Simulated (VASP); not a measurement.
# B18HN18 (a cell with a defect) in VASP: a series of runs, part 2 of 2

VASP 6.6.1. The steps go on from the part before.

## 4. Single point, PBE, collinear spin

Input file INCAR:

```
SYSTEM = B18HN18
ALGO     = Normal         ! electronic algorithm
EDIFF    = 1E-6           ! SCF threshold, eV
ENCUT    = 520            ! plane-wave cutoff, eV
GGA      = PE             ! functional
GGA_COMPAT= .False.      
ISIF     = 2              ! what is computed and relaxed
ISMEAR   = -1             ! smearing method
ISPIN    = 2              ! spin polarisation
LASPH    = .True.         ! aspherical terms in the spheres
LCHARG   = .False.        ! write CHGCAR
LORBIT   = 11             ! projections on sites
LREAL    = Auto         
LWAVE    = .False.        ! write WAVECAR
MAGMOM   = 0 0 0 0 0 0 0 0 0 0 0 0 0 0 0 0 0 0 0 0 0 0 0 0 0 0 0.01 0.03 0 0.01 0 0 0.03 0 0.02 0.03 0.66 ! initial moments
NBANDS   = 100            ! bands
NELM     = 200            ! most SCF steps
NUPDOWN  = 1.0            ! fixed moment
PREC     = Accurate       ! precision mode
SIGMA    = 0.01           ! smearing width, eV
```

Input file KPOINTS:

```
Automatic mesh
0
Gamma
  1 1 1
  0.25 0.25 0.25
```

Input file POSCAR:

```
B18HN18
1.0
    7.4650312800      0.0000000000      0.0000000000
   -3.7325156400      6.4649067300      0.0000000000
    0.0000000000      0.0000000000      6.4954828800
B N H
18 18 1
Direct
    0.1098649847      0.2227153554      0.2466624929
    0.2214702092      0.1100193753      0.7521349975
    0.1097998590      0.5561804911      0.2481182738
    0.2213961318      0.4432278948      0.7565633057
    0.1101723001      0.8896275291      0.2413743565
    0.2214670835      0.7766286831      0.7514534470
    0.4429597173      0.2224025899      0.2415817313
    0.5550245640      0.1101307458      0.7519787351
    0.4428678108      0.5559108816      0.2372999865
    0.5547554176      0.4431288988      0.7626153577
    0.4430907134      0.8893573009      0.2435728073
    0.5547275999      0.7768050197      0.7613561750
    0.7763414854      0.2227022075      0.2481502961
    0.8883482388      0.1102300512      0.7570944441
    0.7764314094      0.5560522603      0.2373623376
    0.8884462367      0.4432326899      0.7583505478
    0.7766724533      0.8896665088      0.2370444243
    0.8882488937      0.7766678174      0.7624578636
    0.1107860152      0.2207176468      0.7540989778
    0.2205879773      0.1120373472      0.2446632574
    0.1109389103      0.5541668503      0.7533222842
    0.2206003886      0.4454081273      0.2472425884
    0.1105618274      0.8872834891      0.7517647402
    0.2205528664      0.7786041176      0.2463057835
    0.4441643612      0.2208611910      0.7522703224
    0.5538690722      0.1118529671      0.2463719834
    0.4434730173      0.5537249259      0.7654234630
    0.5532109521      0.4442767885      0.2311058358
    0.4442112521      0.8874392531      0.7513093468
    0.5536167727      0.7788890405      0.2345603904
    0.7774723492      0.2207563171      0.7540210775
    0.8872363049      0.1119825900      0.2473491239
    0.7779518946      0.5534785186      0.7696483991
    0.8870195444      0.4454488085      0.2484278736
    0.7777601303      0.8881917775      0.7664212333
    0.8882352925      0.7793854127      0.2307457394
    0.6771695911      0.6597341892      0.4994974292
```

Launch:

```sh
$ cat potpaw_PBE.64/B/POTCAR potpaw_PBE.64/N/POTCAR potpaw_PBE.64/H/POTCAR > POTCAR
$ mpirun -np 1 vasp_std > vasp.out
```

Run time: 6.4 min. Hardware: 1 thread of Intel Xeon 6975P-C (Granite Rapids), shared host; peak memory 0.63 GiB.

Results (log left out):

```yaml
Free_energy: -316.8809 eV
Pressure: 9.5 GPa
Largest_force: 0.247 eV/Å
Net_moment: 1.00 μB per cell
Site_moments: B +0.00, +0.01, -0.00 (each value once); N +0.00, -0.00, +0.02, +0.03 (each value once); H +0.35 μB
Valence_electrons_inside_the_program's_atomic_spheres: B 2.21, 2.20, 2.19 (each value once); N 4.04; H 0.43
```

Forces in eV/Å, atoms in the order of the input:
```
B   -0.178  0.111  0.013
B    0.176 -0.110 -0.013
B   -0.194  0.092 -0.011
B    0.173 -0.097  0.005
B   -0.182  0.095 -0.003
B    0.197 -0.103  0.009
B   -0.161  0.095 -0.005
B    0.174 -0.113  0.007
B   -0.171  0.099 -0.002
B    0.195 -0.100 -0.004
B   -0.195  0.112 -0.001
B    0.191 -0.112  0.007
B   -0.175  0.108 -0.007
B    0.161 -0.107  0.010
B   -0.186  0.115 -0.006
B    0.191 -0.114 -0.011
B   -0.203  0.115  0.013
B    0.178 -0.098 -0.002
N   -0.165  0.110 -0.014
N    0.165 -0.105  0.004
N   -0.187  0.096  0.011
N    0.181 -0.113  0.001
N   -0.183  0.113  0.001
N    0.188 -0.095 -0.003
N   -0.178  0.102 -0.003
N    0.177 -0.092 -0.002
N   -0.203  0.132  0.001
N    0.173 -0.093  0.002
N   -0.197  0.100  0.002
N    0.195 -0.107  0.011
N   -0.172  0.102  0.000
N    0.167 -0.116 -0.008
N   -0.177  0.105  0.009
N    0.191 -0.102  0.010
N   -0.187  0.100 -0.007
N    0.214 -0.122 -0.013
H    0.004 -0.002  0.002
```

Stress tensor (GPa, compression positive):
```
11.91 -0.54  0.01
-0.54 11.30 -0.02
 0.01 -0.02  5.35
```

Caveat: the k points lie up to 0.97 Å⁻¹ apart; the total moment is fixed, so each spin has its own Fermi level.

## 5. Single point, PBE

Input file INCAR:

```
PREC = Accurate
ENCUT = 520
EDIFF = 1E-6
ISMEAR = -1
SIGMA = 0.01
LREAL = Auto
LASPH = T
NELM = 120
ALGO = Normal
ISIF = 2
LWAVE = F
LCHARG = T
GGA = PE
LELF = T
LVHAR = T
NELECT = 146.0
NBANDS = 96
GGA_COMPAT = F
```

KPOINTS is that of step 4.

Input file POSCAR:

```
B18HN18
1.0
    7.4650312809      0.0000000000      0.0000000000
   -3.7325156404      6.4649067293      0.0000000000
    0.0000000000      0.0000000000      6.4954828800
B N H
18 18 1
Direct
    0.1615284146      0.1611454125      0.2456714964
    0.1603267732      0.1612657529      0.7543879785
    0.1626155501      0.4947119171      0.2394067319
    0.1604969211      0.4957738339      0.7486239082
    0.1612818583      0.8269339330      0.2447945513
    0.1605918591      0.8301323295      0.7554455968
    0.4959808359      0.1613803689      0.2512144681
    0.4939124520      0.1624528076      0.7604334538
    0.4962100674      0.4959170282      0.2457255616
    0.4949795458      0.4960237163      0.7543381298
    0.4959585275      0.8270581104      0.2445304485
    0.4952416297      0.8301938913      0.7548305624
    0.8302638652      0.1611644654      0.2437662102
    0.8261014382      0.1612149366      0.7550371911
    0.8304027419      0.4959358313      0.2446920580
    0.8262653638      0.4960209174      0.7560422623
    0.8292147512      0.8280589586      0.2925334385
    0.8273990505      0.8290558716      0.7073055003
    0.0496741863      0.2732109304      0.7486310918
    0.2735082081      0.0506718862      0.2512519759
    0.0498326473      0.6065595948      0.7498725128
    0.2734171863      0.3841486473      0.2416532059
    0.0524570887      0.9410806606      0.7540704083
    0.2730344467      0.7171865329      0.2395323164
    0.3831241806      0.2730250764      0.7583861441
    0.6066721206      0.0506433476      0.2497992048
    0.3829787460      0.6064747561      0.7487451317
    0.6068455887      0.3839669432      0.2512184069
    0.3835260379      0.9399934805      0.7602215407
    0.6040854139      0.7161096876      0.2462388366
    0.7163923011      0.2731383708      0.7609947996
    0.9414744457      0.0531504784      0.2458705643
    0.7150467370      0.6040561279      0.7540146844
    0.9401446948      0.3840488158      0.2387831103
    0.7152364912      0.9411710703      0.7526809550
    0.9412799133      0.7159959791      0.2466441043
    0.8287521149      0.8285389367      0.4998758250
```

Launch:

```sh
$ cat potpaw_PBE.64/B/POTCAR potpaw_PBE.64/N/POTCAR potpaw_PBE.64/H/POTCAR > POTCAR
$ mpirun -np 1 vasp_std > vasp.out
```

Run time: 6.3 min. Hardware: 1 thread of AMD EPYC 9R14 (Zen 4), shared host; peak memory 0.39 GiB.

The run converged. Its results:

```yaml
Free_energy: -313.8976 eV
Largest_force: 0.277 eV/Å
```

Forces in eV/Å, atoms in the order of the input:
```
B   -0.168  0.137 -0.024
B    0.163 -0.107  0.013
B   -0.185  0.107 -0.001
B    0.165 -0.109 -0.001
B   -0.188  0.150  0.008
B    0.179 -0.095  0.013
B   -0.162  0.114  0.002
B    0.189 -0.102  0.003
B   -0.165  0.108 -0.014
B    0.170 -0.135  0.020
B   -0.178  0.097 -0.015
B    0.184 -0.142 -0.006
B   -0.155  0.103  0.014
B    0.197 -0.094 -0.006
B   -0.193  0.100 -0.003
B    0.147 -0.103 -0.015
B   -0.151  0.096  0.009
B    0.145 -0.078 -0.010
N   -0.136  0.103  0.010
N    0.160 -0.117 -0.005
N   -0.160  0.091 -0.005
N    0.176 -0.143 -0.034
N   -0.172  0.128 -0.015
N    0.251 -0.114  0.013
N   -0.180  0.144  0.034
N    0.169 -0.094  0.009
N   -0.159  0.114  0.001
N    0.136 -0.108 -0.005
N   -0.255  0.108 -0.011
N    0.172 -0.131  0.010
N   -0.199  0.125 -0.021
N    0.123 -0.084  0.014
N   -0.121  0.069 -0.013
N    0.197 -0.128  0.023
N   -0.137  0.084  0.040
N    0.146 -0.094 -0.037
H   -0.006  0.001  0.005
```

Levels at points of the mesh, in eV from the Fermi level:
```tsv
k point	band 71	band 72	band 73	band 74	band 75	band 76
(0.25, 0.25, 0.25)	-1.70	-1.67	-0.26	3.18	3.38	3.77
```

Caveat: the k points lie up to 0.97 Å⁻¹ apart; the cell carries a net charge on a neutralising background, which shifts energy and pressure; the cell is charged against a uniform background, so pressure and absolute levels hang on convention.

## 6. Single point, PBE

Input file INCAR:

```
PREC     = Accurate       # precision mode
ENCUT    = 520            # plane-wave cutoff, eV
EDIFF    = 1E-6           # SCF threshold, eV
ISMEAR   = -1             # smearing method
SIGMA    = 0.01           # smearing width, eV
LREAL    = Auto         
LASPH    = T              # aspherical terms in the spheres
NELM     = 120            # most SCF steps
ALGO     = Normal         # electronic algorithm
ISIF     = 2              # what is computed and relaxed
LWAVE    = F              # write WAVECAR
LCHARG   = F              # write CHGCAR
GGA      = PE             # functional
NBANDS   = 96             # bands
NELECT   = 146.0        
GGA_COMPAT= F
```

KPOINTS is that of step 5.

Input file POSCAR:

```
B18HN18
1.0
    7.4650312800      0.0000000000      0.0000000000
   -3.7325156400      6.4649067300      0.0000000000
    0.0000000000      0.0000000000      6.4954828800
B N H
18 18 1
Direct
    0.1632484641      0.1627356047      0.2456370702
    0.1620705730      0.1628724280      0.7544674824
    0.1630112286      0.4938668560      0.2445201179
    0.1623105531      0.4970431984      0.7552620293
    0.1630897944      0.8282125687      0.2512179748
    0.1609833430      0.8292688144      0.7607663015
    0.4974533686      0.1627766724      0.2448389205
    0.4933287206      0.1628551993      0.7563003165
    0.4962214893      0.4949122819      0.2926821775
    0.4944627182      0.4959709433      0.7075237903
    0.4973467486      0.8279899346      0.2438336617
    0.4932300199      0.8280964146      0.7553975283
    0.8296636584      0.1615739855      0.2395074116
    0.8276082520      0.1626563118      0.7489923105
    0.8283544574      0.4938253663      0.2449012179
    0.8276403630      0.4969647200      0.7558033790
    0.8286060210      0.8279823903      0.2456635901
    0.8274133069      0.8281202008      0.7546156917
    0.0500769349      0.2733592189      0.7490292173
    0.2739052397      0.0507717957      0.2511581124
    0.0505615546      0.6068336552      0.7605953021
    0.2711228723      0.3828914763      0.2460968345
    0.0502091068      0.9399044847      0.7585921549
    0.2737594651      0.7174301422      0.2499938789
    0.3821481959      0.2709490002      0.7540880366
    0.6071786533      0.0508452689      0.2389353854
    0.3823370176      0.6080422205      0.7532470147
    0.6083251897      0.3828267185      0.2469156794
    0.3834678047      0.9400026168      0.7613453603
    0.6085332426      0.7199149826      0.2459539135
    0.7169071709      0.2734116427      0.7502916639
    0.9404504264      0.0509603353      0.2416470308
    0.7195551872      0.6079732393      0.7541802178
    0.9400861802      0.3840165863      0.2396790934
    0.7167628922      0.9400973419      0.7489862932
    0.9406042618      0.7175105106      0.2511780005
    0.4954599765      0.4955388421      0.5001528610
```

Potentials or basis: VASP PAW PBE potentials, release 64 (B, N, H).

Launch:

```sh
$ cat potpaw_PBE.64/B/POTCAR potpaw_PBE.64/N/POTCAR potpaw_PBE.64/H/POTCAR > POTCAR
$ mpirun -np 1 vasp_std > vasp.out
```

Wall time 6 min (1 thread of AMD EPYC 9R14 (Zen 4), shared host); peak memory 0.39 GiB.

Results (log left out):

```
Free energy   : -313.8983 eV
Largest force : 0.269 eV/Å
```

Forces on the atoms (eV/Å):
```
B   -0.160  0.098 -0.014
B    0.168 -0.127  0.025
B   -0.178  0.096 -0.009
B    0.185 -0.133 -0.006
B   -0.165  0.107  0.004
B    0.180 -0.089 -0.001
B   -0.188  0.094 -0.004
B    0.147 -0.092 -0.015
B   -0.145  0.082  0.006
B    0.148 -0.079 -0.007
B   -0.149  0.094  0.021
B    0.185 -0.098  0.000
B   -0.180  0.093  0.000
B    0.159 -0.110 -0.003
B   -0.185  0.134  0.012
B    0.174 -0.088  0.006
B   -0.171  0.127 -0.023
B    0.160 -0.098  0.011
N   -0.156  0.108  0.000
N    0.131 -0.102 -0.002
N   -0.243  0.106 -0.009
N    0.173 -0.120  0.017
N   -0.171  0.133  0.034
N    0.162 -0.087  0.003
N   -0.118  0.059 -0.009
N    0.198 -0.115  0.022
N   -0.145  0.085  0.034
N    0.145 -0.085 -0.031
N   -0.194  0.116 -0.025
N    0.118 -0.063  0.012
N   -0.159  0.088 -0.006
N    0.174 -0.135 -0.034
N   -0.173  0.117 -0.013
N    0.247 -0.107  0.009
N   -0.127  0.100  0.005
N    0.158 -0.109 -0.002
H   -0.001 -0.001 -0.007
```

Levels at points of the mesh, in eV from the Fermi level:
| k point | band 69 | band 70 | band 71 | band 72 | band 73 | band 74 | band 75 | band 76 | band 77 | band 78 |
| --- | --- | --- | --- | --- | --- | --- | --- | --- | --- | --- |
| (0.25, 0.25, 0.25) | -1.86 | -1.81 | -1.70 | -1.68 | -0.27 | 3.17 | 3.37 | 3.76 | 4.31 | 4.36 |

Caveat: the k points lie up to 0.97 Å⁻¹ apart; the cell carries a net charge on a neutralising background, which shifts energy and pressure; the cell is charged against a uniform background, so pressure and absolute levels hang on convention.
